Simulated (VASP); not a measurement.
# NiI2: magnetic orders, part 2 of 3

Aim: compare collinear orders of NiI2. The start is a cell from a database of measured crystal structures.

VASP 6.6.1, plane waves and PAW; the level of theory is named at each step.

So far. Step 2 (Magnetic order, 3 atoms, start order ferro): The largest moment at the end is 1.56 μB, and the moments of the cell sum to 2.00 μB.

The database entry behind the starting cell differs from later determinations by our own check (an axis about 0.9 % short against later determinations), so it need not match the best structure at ambient conditions.

## (3) Magnetic order, 6 atoms, start order antiferro q=(0,0,1/2)

This step: PBEsol, DFT+U (Ni d 6 eV), spin-polarised, from moments of both signs; plane waves and PAW (Ni, I) (VASP 6.6.1).

System of this step: NiI2. It takes space group R-3m (No. 166, trigonal). The conventional cell has a = 3.892 Å, b = 3.892 Å, c = 19.634 Å, α = 90.00°, β = 90.00°, γ = 120.00°. Ni has 6 I at 2.78 Å nearest. I has 3 Ni at 2.78 Å nearest. Farther neighbours and most contacts between anions are not listed.

INCAR

```
SYSTEM = NiI2
PREC = Accurate
ENCUT = 350
EDIFF = 1E-06
NELM = 150
ISMEAR = -1
SIGMA = 0.1
LREAL = .FALSE.
ALGO = Normal
GGA = PS
NBANDS = 33
ISPIN = 2
MAGMOM = 2 -2 0 0 0 0
LDAU = .TRUE.
LDAUTYPE = 2
LDAUL = 2 -1
LDAUU = 6 0
LDAUJ = 0 0
LDAUPRINT = 1
LASPH = .TRUE.
LMAXMIX = 4
LORBIT = 11
LWAVE = .FALSE.
LCHARG = .TRUE.
KPAR = 4
AMIX = 0.2
BMIX = 1E-04
AMIX_MAG = 0.8
BMIX_MAG = 1E-04
```

POSCAR

```
NiI2
1.0
    1.9460000000      1.1235236238      6.5446666667
   -1.9460000000      1.1235236238      6.5446666667
    0.0000000000     -4.4940944954     13.0893333334
Ni I
2 4
Direct
    0.0000000000      0.0000000000      0.0000000000
    0.0000000000      0.0000000000      0.5000000000
    0.2500000000      0.2500000000      0.1250000000
    0.2500000000      0.2500000000      0.6250000000
    0.7500000000      0.7500000000      0.3750000000
    0.7500000000      0.7500000000      0.8750000000
```

KPOINTS

```
Automatic mesh
0
Gamma
10 10 5
0 0 0
```

Potentials, in the order of the species: Ni and I (PBE family, release 64).

The run is started by

```console
$ mpirun -np 4 vasp_std
```

The program printed:

```text
[banner, memory and clock lines left out]
running    4 mpi-ranks, on    1 nodes
 distrk:  each k-point on    1 cores,    4 groups
 distr:  one band on    1 cores,    1 groups

 POSCAR found type information on POSCAR NiI
 POSCAR found :  2 types and       6 ions
 [... a notice as in an earlier step ...]

 LDA part: xc-table for (Slater+PW92), standard interpolation
|                                                                             |
|           W    W    AA    RRRRR   N    N  II  N    N   GGGG   !!!           |
|           W    W   A  A   R    R  NN   N  II  NN   N  G    G  !!!           |
|           W    W  A    A  R    R  N N  N  II  N N  N  G       !!!           |
|           W WW W  AAAAAA  RRRRR   N  N N  II  N  N N  G  GGG   !            |
|           WW  WW  A    A  R   R   N   NN  II  N   NN  G    G                |
|           W    W  A    A  R    R  N    N  II  N    N   GGGG   !!!           |
|                                                                             |
|     Your reciprocal lattice and k-lattice belong to different lattice       |
|     classes:                                                                |
|                                                                             |
|        The reciprocal lattice is base-centered monoclinic,                  |
|        whereas your k-lattice is rhombohedral (trigonal).                   |
|                                                                             |
|     Results are often still useful ...                                      |
|                                                                             |

 POSCAR, INCAR and KPOINTS ok, starting setup
 FFT: planning ... GRIDC
 FFT: planning ... GRID_SOFT
 FFT: planning ... GRID
 WAVECAR not read
 entering main loop
       N       E                     dE             d eps       ncg     rms          rms(c)
DAV:   1     0.287281985938E+03    0.28728E+03   -0.15202E+04 18620   0.973E+02
DAV:   2     0.155497011851E+02   -0.27173E+03   -0.25798E+03 20504   0.245E+02
DAV:   3    -0.117734787564E+02   -0.27323E+02   -0.26610E+02 22501   0.916E+01
DAV:   4    -0.125818881860E+02   -0.80841E+00   -0.80741E+00 24388   0.170E+01
DAV:   5    -0.125986800035E+02   -0.16792E-01   -0.16788E-01 23437   0.258E+00    0.138E+01
DAV:   6    -0.138125750955E+02   -0.12139E+01   -0.69239E+00 22322   0.498E+01    0.112E+01
DAV:   7    -0.142962825116E+02   -0.48371E+00   -0.10707E+00 24512   0.960E+00    0.769E+00
DAV:   8    -0.147562678411E+02   -0.45999E+00   -0.28205E-01 29840   0.103E+01    0.539E+00
DAV:   9    -0.150192052645E+02   -0.26294E+00   -0.70466E-01 24031   0.191E+01    0.267E+00
DAV:  10    -0.151056676595E+02   -0.86462E-01   -0.39007E-01 22216   0.537E+00    0.125E+00
DAV:  11    -0.150947283178E+02    0.10939E-01   -0.83653E-02 23161   0.523E+00    0.456E-01
DAV:  12    -0.150974464311E+02   -0.27181E-02   -0.11053E-02 21250   0.119E+00    0.272E-01
DAV:  13    -0.150987096211E+02   -0.12632E-02   -0.10444E-03 27016   0.413E-01    0.154E-01
DAV:  14    -0.150991832475E+02   -0.47363E-03   -0.88988E-04 25244   0.496E-01    0.571E-02
DAV:  15    -0.150992846796E+02   -0.10143E-03   -0.47451E-04 22290   0.183E-01    0.321E-02
DAV:  16    -0.150993194673E+02   -0.34788E-04   -0.43142E-05 26679   0.105E-01    0.218E-02
DAV:  17    -0.150993426384E+02   -0.23171E-04   -0.21964E-05 30089   0.676E-02    0.161E-02
DAV:  18    -0.150993589814E+02   -0.16343E-04   -0.14918E-05 30972   0.760E-02    0.947E-03
DAV:  19    -0.150993652439E+02   -0.62625E-05   -0.97515E-06 27507   0.365E-02    0.533E-03
DAV:  20    -0.150993665776E+02   -0.13338E-05   -0.20396E-06 14933   0.202E-02    0.231E-03
DAV:  21    -0.150993670170E+02   -0.43933E-06   -0.18147E-06 14806   0.135E-02
   1 F= -.15099367E+02 E0= -.15098974E+02  d E =-.785346E-03  mag=     0.0000
```

Run time: 8.9 min. Hardware: 4 MPI ranks of Intel Xeon 6975P-C (Granite Rapids), shared host; peak memory 3.8 GiB.

OUTCAR, selected parts (step 3):

```text
  LATTYP: Found a base centered monoclinic cell.
 ALAT       =    13.2808082753
 B/A-ratio  =     0.2930544527
 C/A-ratio  =     0.5075852014
 COS(beta)  =    -0.1691950671

 Subroutine GETGRP returns: Found  4 space group operations
 (whereof  4 operations were pure point group operations)

The static configuration has the point symmetry C_2h.

 Found    141 irreducible k-points:

   k-points           NKPTS =    141   k-points in BZ     NKDIM =    141   number of bands    NBANDS=     33

   dimension x,y,z NGX =    42 NGY =   42 NGZ =   84
   dimension x,y,z NGXF=    84 NGYF=   84 NGZF=  168

   ENCUT  =  350.0 eV  25.72 Ry    5.07 a.u.  10.56 10.56 21.11*2*pi/ulx,y,z

   NELECT =      48.0000    total number of electrons

atom =   1  type =  1  l = 2

 onsite density matrix

spin component  1

  0.9733 -0.0000 -0.0000  0.0125  0.0000
 -0.0000  0.9847 -0.0000 -0.0000  0.0126
 -0.0000 -0.0000  0.9655  0.0000 -0.0002
  0.0125 -0.0000  0.0000  0.9846  0.0000
  0.0000  0.0126 -0.0002  0.0000  0.9737

spin component  2

  0.7276 -0.0000  0.0000 -0.3421 -0.0000
 -0.0000  0.4559 -0.0015  0.0000 -0.3442
  0.0000 -0.0015  0.9617  0.0000 -0.0008
 -0.3421  0.0000  0.0000  0.4613 -0.0000
 -0.0000 -0.3442 -0.0008 -0.0000  0.7269

 occupancies and eigenvectors

  o =  0.2215  v =  0.0000  0.0000  0.0000  0.0000  0.0000 -0.0000 -0.8265 -0.0023 -0.0000 -0.5629      0.0000  0.0000  0.0000  0.0000  0.0000  0.0000  0.0000  0.0000  0.0000  0.0000
  o =  0.2274  v =  0.0000  0.0000  0.0000  0.0000  0.0000 -0.5645  0.0000  0.0000 -0.8255  0.0000      0.0000  0.0000  0.0000  0.0000  0.0000  0.0000  0.0000  0.0000  0.0000  0.0000
  o =  0.9612  v =  0.0000  0.0000  0.0000  0.0000  0.0000  0.0000 -0.5199 -0.3800 -0.0000  0.7650      0.0000  0.0000  0.0000  0.0000  0.0000  0.0000  0.0000  0.0000  0.0000  0.0000
  o =  0.9615  v =  0.0000  0.0000  0.0000  0.0000  0.0000  0.8255  0.0000  0.0000 -0.5645 -0.0000      0.0000  0.0000  0.0000  0.0000  0.0000  0.0000  0.0000  0.0000  0.0000  0.0000
  o =  0.9617  v =  0.0000  0.0000  0.0000  0.0000  0.0000 -0.0000 -0.2157  0.9250  0.0000  0.3129      0.0000  0.0000  0.0000  0.0000  0.0000  0.0000  0.0000  0.0000  0.0000  0.0000
  o =  0.9652  v = -0.8397  0.0000 -0.0000  0.5430  0.0000  0.0000  0.0000  0.0000  0.0000  0.0000      0.0000  0.0000  0.0000  0.0000  0.0000  0.0000  0.0000  0.0000  0.0000  0.0000
  o =  0.9653  v =  0.0000  0.4354 -0.6007 -0.0000 -0.6705  0.0000  0.0000  0.0000  0.0000  0.0000      0.0000  0.0000  0.0000  0.0000  0.0000  0.0000  0.0000  0.0000  0.0000  0.0000
  o =  0.9656  v =  0.0000 -0.3310 -0.7995 -0.0000  0.5013  0.0000  0.0000  0.0000  0.0000  0.0000      0.0000  0.0000  0.0000  0.0000  0.0000  0.0000  0.0000  0.0000  0.0000  0.0000
  o =  0.9927  v =  0.5430  0.0000 -0.0000  0.8397  0.0000  0.0000  0.0000  0.0000  0.0000  0.0000      0.0000  0.0000  0.0000  0.0000  0.0000  0.0000  0.0000  0.0000  0.0000  0.0000
  o =  0.9929  v =  0.0000  0.8372 -0.0037  0.0000  0.5469  0.0000  0.0000  0.0000  0.0000  0.0000      0.0000  0.0000  0.0000  0.0000  0.0000  0.0000  0.0000  0.0000  0.0000  0.0000

atom =   2  type =  1  l = 2

 onsite density matrix

spin component  1

  0.7276 -0.0000  0.0000 -0.3421 -0.0000
 -0.0000  0.4559 -0.0015  0.0000 -0.3442
  0.0000 -0.0015  0.9617 -0.0000 -0.0008
 -0.3421  0.0000 -0.0000  0.4613 -0.0000
 -0.0000 -0.3442 -0.0008 -0.0000  0.7269

spin component  2

 occupancies and eigenvectors

  o =  0.2215  v =  0.0000  0.8265  0.0023  0.0000  0.5629  0.0000  0.0000  0.0000  0.0000  0.0000      0.0000  0.0000  0.0000  0.0000  0.0000  0.0000  0.0000  0.0000  0.0000  0.0000
  o =  0.2274  v =  0.5645  0.0000 -0.0000  0.8255  0.0000  0.0000  0.0000  0.0000  0.0000  0.0000      0.0000  0.0000  0.0000  0.0000  0.0000  0.0000  0.0000  0.0000  0.0000  0.0000
  o =  0.9612  v =  0.0000 -0.5199 -0.3800 -0.0000  0.7650  0.0000  0.0000  0.0000  0.0000  0.0000      0.0000  0.0000  0.0000  0.0000  0.0000  0.0000  0.0000  0.0000  0.0000  0.0000
  o =  0.9615  v = -0.8255  0.0000 -0.0000  0.5645  0.0000  0.0000  0.0000  0.0000  0.0000  0.0000      0.0000  0.0000  0.0000  0.0000  0.0000  0.0000  0.0000  0.0000  0.0000  0.0000
  o =  0.9617  v =  0.0000 -0.2157  0.9250  0.0000  0.3129  0.0000  0.0000  0.0000  0.0000  0.0000      0.0000  0.0000  0.0000  0.0000  0.0000  0.0000  0.0000  0.0000  0.0000  0.0000
  o =  0.9652  v =  0.0000  0.0000  0.0000  0.0000  0.0000 -0.8397  0.0000 -0.0000  0.5430  0.0000      0.0000  0.0000  0.0000  0.0000  0.0000  0.0000  0.0000  0.0000  0.0000  0.0000
  o =  0.9653  v =  0.0000  0.0000  0.0000  0.0000  0.0000  0.0000  0.4354 -0.6007 -0.0000 -0.6705      0.0000  0.0000  0.0000  0.0000  0.0000  0.0000  0.0000  0.0000  0.0000  0.0000
  o =  0.9656  v =  0.0000  0.0000  0.0000  0.0000  0.0000  0.0000 -0.3310 -0.7995 -0.0000  0.5013      0.0000  0.0000  0.0000  0.0000  0.0000  0.0000  0.0000  0.0000  0.0000  0.0000
  o =  0.9927  v =  0.0000  0.0000  0.0000  0.0000  0.0000  0.5430  0.0000 -0.0000  0.8397  0.0000      0.0000  0.0000  0.0000  0.0000  0.0000  0.0000  0.0000  0.0000  0.0000  0.0000
  o =  0.9929  v =  0.0000  0.0000  0.0000  0.0000  0.0000  0.0000 -0.8372  0.0037  0.0000 -0.5469      0.0000  0.0000  0.0000  0.0000  0.0000  0.0000  0.0000  0.0000  0.0000  0.0000

 E-fermi :   5.1723

 spin component 1
 k-point     1 :       0.0000    0.0000    0.0000
  band No.  band energies     occupation
    ...
     20       4.0120      0.99999
     21       4.2044      0.99994
     22       4.3103      0.99982
     23       4.4841      0.99897
     24       4.4861      0.99895
     25       6.2425      0.00002
     26       6.2479      0.00002
     27       8.0559      0.00000
     28       8.3702      0.00000
     29       9.3504      0.00000
    ...

 k-point     2 :       0.1000   -0.0000   -0.0000
  band No.  band energies     occupation
    ...
     20       3.6927      1.00000
     21       3.9143      1.00000
     22       4.0127      0.99999
     23       4.2505      0.99990
     24       4.3708      0.99967
     25       6.0854      0.00011
     26       6.2360      0.00002
     27       8.4078      0.00000
     28       8.8765      0.00000
     29       9.8551      0.00000
    ...

 k-point     3 :       0.2000   -0.0000   -0.0000
  band No.  band energies     occupation
    ...
     20       2.9574      1.00000
     21       3.1176      1.00000
     22       3.8258      1.00000
     23       4.0420      0.99999
     24       4.1436      0.99997
     25       5.9606      0.00038
     26       6.2333      0.00002
     27       8.7203      0.00000
     28       9.1531      0.00000
     29      10.2066      0.00000
    ...

 k-point     4 :       0.3000   -0.0000   -0.0000
  band No.  band energies     occupation
    ...
     20       2.8642      1.00000
     21       3.1061      1.00000
     22       3.5414      1.00000
     23       3.7472      1.00000
     24       4.0528      0.99999
     25       6.0049      0.00024
     26       6.2650      0.00002
     27       8.2131      0.00000
     28       8.6183      0.00000
     29      10.2841      0.00000
    ...

  Total       -1.1812742     -1.1640828     -3.2309802      0.0000000     -0.0288229      0.0000000
  in kB      -11.0221795    -10.8617711    -30.1474832      0.0000000     -0.2689396      0.0000000
  external PRESSURE =     -17.3438113 kB  Pullay stress =       0.0000000 kB

  energy-cutoff  :      350.00
  volume of cell :      171.71
      direct lattice vectors                 reciprocal lattice vectors
     1.946000000  1.123523624  6.544666667     0.256937307  0.148342824  0.050932057
    -1.946000000  1.123523624  6.544666667    -0.256937307  0.148342824  0.050932057
     0.000000000 -4.494094495 13.089333333     0.000000000 -0.148342824  0.025466028

 POSITION                                       TOTAL-FORCE (eV/Angst)
 -----------------------------------------------------------------------------------
      0.00000      0.00000      0.00000         0.000000      0.000000      0.000000
      0.00000     -2.24705      6.54467         0.000000     -0.000000      0.000000
      0.00000     -0.00000      4.90850        -0.000000      0.002741      0.690719
      0.00000     -2.24705     11.45317        -0.000000      0.002741      0.690719
      0.00000     -0.00000     14.72550        -0.000000     -0.002741     -0.690719
      0.00000     -2.24705     21.27017        -0.000000     -0.002741     -0.690719
 -----------------------------------------------------------------------------------
    total drift:                                0.000000      0.000000      0.000000

  FREE ENERGIE OF THE ION-ELECTRON SYSTEM (eV)
  ---------------------------------------------------
  free  energy   TOTEN  =       -15.0993670170 eV

  energy  without entropy=      -15.0985816705  energy(sigma->0) =      -15.09897434

 total charge
# of ion       s       p       d       tot
------------------------------------------
    1        0.341   0.311   8.195   8.847
    2        0.341   0.311   8.195   8.847
    3        1.513   2.752   0.023   4.288
    4        1.513   2.752   0.023   4.288
    5        1.513   2.752   0.023   4.288
    6        1.513   2.752   0.023   4.288
--------------------------------------------------
tot          6.733  11.632  16.482  34.846

 magnetization (x)
# of ion       s       p       d       tot
------------------------------------------
    1        0.007   0.004   1.548   1.559
    2       -0.007  -0.004  -1.548  -1.559
    3        0.002   0.044   0.000   0.047
    4       -0.002  -0.044  -0.000  -0.047
    5       -0.002  -0.044  -0.000  -0.047
    6        0.002   0.044   0.000   0.047
--------------------------------------------------
tot          0.000   0.000  -0.000  -0.000

[... 6 further parts left out ...]
```

The magnetic state follows from one typed start and may not be the lowest.

This step gave:

* electronic cycles: 21
* electrons: 48
* free energy (TOTEN): -15.10 eV
* energy at zero smearing: -15.10 eV
* Fermi energy: 5.172 eV
* gap on the k-mesh: 1.363 eV
* least direct gap on the k-mesh: 1.485 eV

Spin moment in the PAW sphere by atom:

| atom | spin moment in the PAW sphere (μB) |
| --- | --- |
| Ni1 | 1.56 |
| Ni2 | -1.56 |
| I3 | 0.05 |
| I4 | -0.05 |
| I5 | -0.05 |
| I6 | 0.05 |

Force by atom:

| atom | x (eV/Å) | y (eV/Å) | z (eV/Å) | size |
| --- | --- | --- | --- | --- |
| Ni1 | 0.000 | 0.000 | 0.000 | 0.000 |
| Ni2 | 0.000 | 0.000 | 0.000 | 0.000 |
| I3 | 0.000 | 0.003 | 0.691 | 0.691 |
| I4 | 0.000 | 0.003 | 0.691 | 0.691 |
| I5 | 0.000 | -0.003 | -0.691 | 0.691 |
| I6 | 0.000 | -0.003 | -0.691 | 0.691 |

Spin density in the ac plane at fractional y = 0.000, with atoms of Ni within 0.2 Å of it.

Ten even steps from '0' (-2.2 e/Å³) to '9' (2.2 e/Å³), each cell a mean:
```
8975545555555544455
5665554555555544445
4555555455555555444
4455555445555555544
4455444444555555554
4444554444555555555
5444444445555544555
5544444444555555445
5554444444455444445
5555444444445444444
4455554444444544322
0344544444444454420
1024454444444455544
4334445444444455554
5444444544444444555
5544444554444444455
5544555555444444445
5555445555444444444
4555555554444455444
4455555555444444554
4445555555544555554
4444555555554555555
5544445555555455677
9655455555555545579
```
Columns run along a (6.9 Å), rows up along c (13.8 Å). Atoms in or near the plane, at fractional coordinates: Ni at (0.00, 0.00), Ni at (0.00, 0.50).

Valence density in the ac plane at fractional y = 0.000, with atoms of Ni within 0.2 Å of it. It is the smooth field of the valence electrons, not physical close to the nuclei.

Values in units of 1e0 e/Å³, 13 rows by 16 columns, each cell a mean:
```
5.3 5.9 2.6 0.5 0.2 0.2 0.2 0.2 0.2 0.1 0.1 0.1 0.1 0.1 0.2 1.6
0.2 0.3 0.5 0.5 0.3 0.2 0.3 0.5 0.6 0.5 0.4 0.2 0.1 0.0 0.0 0.1
0.1 0.2 0.3 0.4 0.3 0.2 0.1 0.2 0.3 0.5 0.6 0.6 0.4 0.2 0.1 0.1
0.1 0.1 0.2 0.4 0.6 0.6 0.4 0.3 0.1 0.1 0.2 0.4 0.5 0.4 0.3 0.1
0.1 0.1 0.0 0.1 0.2 0.5 0.6 0.6 0.5 0.3 0.2 0.2 0.3 0.3 0.2 0.2
0.8 0.2 0.1 0.0 0.0 0.1 0.1 0.2 0.3 0.3 0.3 0.2 0.4 1.5 3.5 2.9
9.2 5.1 1.1 0.2 0.1 0.1 0.1 0.1 0.1 0.1 0.1 0.1 0.1 0.2 1.7 6.6
0.8 2.1 2.1 0.7 0.3 0.2 0.3 0.4 0.4 0.3 0.1 0.1 0.0 0.0 0.1 0.2
0.1 0.2 0.3 0.3 0.2 0.2 0.2 0.3 0.5 0.6 0.6 0.4 0.2 0.1 0.0 0.1
0.1 0.2 0.3 0.5 0.5 0.4 0.2 0.1 0.1 0.3 0.5 0.6 0.6 0.4 0.2 0.1
0.1 0.1 0.1 0.2 0.5 0.6 0.6 0.5 0.3 0.2 0.1 0.2 0.3 0.3 0.3 0.2
0.1 0.1 0.0 0.0 0.1 0.2 0.4 0.5 0.5 0.4 0.3 0.2 0.4 0.9 0.8 0.3
5.4 1.3 0.2 0.1 0.1 0.1 0.1 0.1 0.1 0.2 0.2 0.2 0.2 1.0 4.3 7.8
```
Columns run along a (6.9 Å), rows up along c (13.8 Å). Atoms in or near the plane, at fractional coordinates: Ni at (0.00, 0.00), Ni at (0.00, 0.50).

The largest moment at the end is 1.56 μB, and the moments of the cell sum to 0.00 μB.

(Part 2 of 3 ends here.)

[Lines on the potential files, build, host, timing and source positions are cut from VASP's logs without a mark.]

[Logs are printed without paths, hosts, clocks, repeated set-up lines and the standing remarks that a program may print on its own settings, such as how far it seeks lower states.]

[Hosts, paths, dates, database ids (printed as entryN), source tags and the programs' standing remarks are cut or masked in the printed files.]

[Runs that stopped without an error message from VASP are left out.]

[In band tables of VASP the shares of atoms and orbitals are scaled to a sum of 1 inside the atoms' spheres.]
